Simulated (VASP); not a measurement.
The cell holds one Pt (fcc) (111) slab, with vacuum along c, ions free to move until forces fall under 0.03 eV/Å, no reconstruction beyond this cell, dipole correction on.

Given:

```xyz
7
Lattice="2.8049 0.0000 0.0000 -1.4024 2.4291 0.0000 0.0000 0.0000 31.2101" Properties=species:S:1:pos:R:3 pbc="T T T"
Pt     0.0000     0.0000     8.7295
Pt     1.4025     0.8097    11.0395
Pt     0.0000     1.6194    13.3214
Pt     0.0000     0.0000    15.6051
Pt     1.4025     0.8097    17.8887
Pt     0.0000     1.6194    20.1706
Pt     0.0000     0.0000    22.4806
```

These are PBE GGA, VASP's PBE PAW potentials (set 64) (plane waves; VASP) values and carry that method's errors. Settings: 400 eV cut-off, 11×11×1 Γ-centred mesh, first-order Methfessel-Paxton smearing of 0.10 eV, potentials Pt.

Unless said otherwise, spin-orbit coupling is left out, though it shifts the bands of the heavy elements here.

```yaml
surface_energy: 1.48 J/m²
work_function: 5.66 eV
band gap (on the k-mesh): none (metal, semimetal or under 0.01 eV)
```

Measured: work function 5.91 eV (computed value off by -0.25 eV), as given by Richard Tran et al., Surface Science (2019), arXiv:1902.07811.

The cell is a thin slab with vacuum, built from Pt (fcc): (111) face.
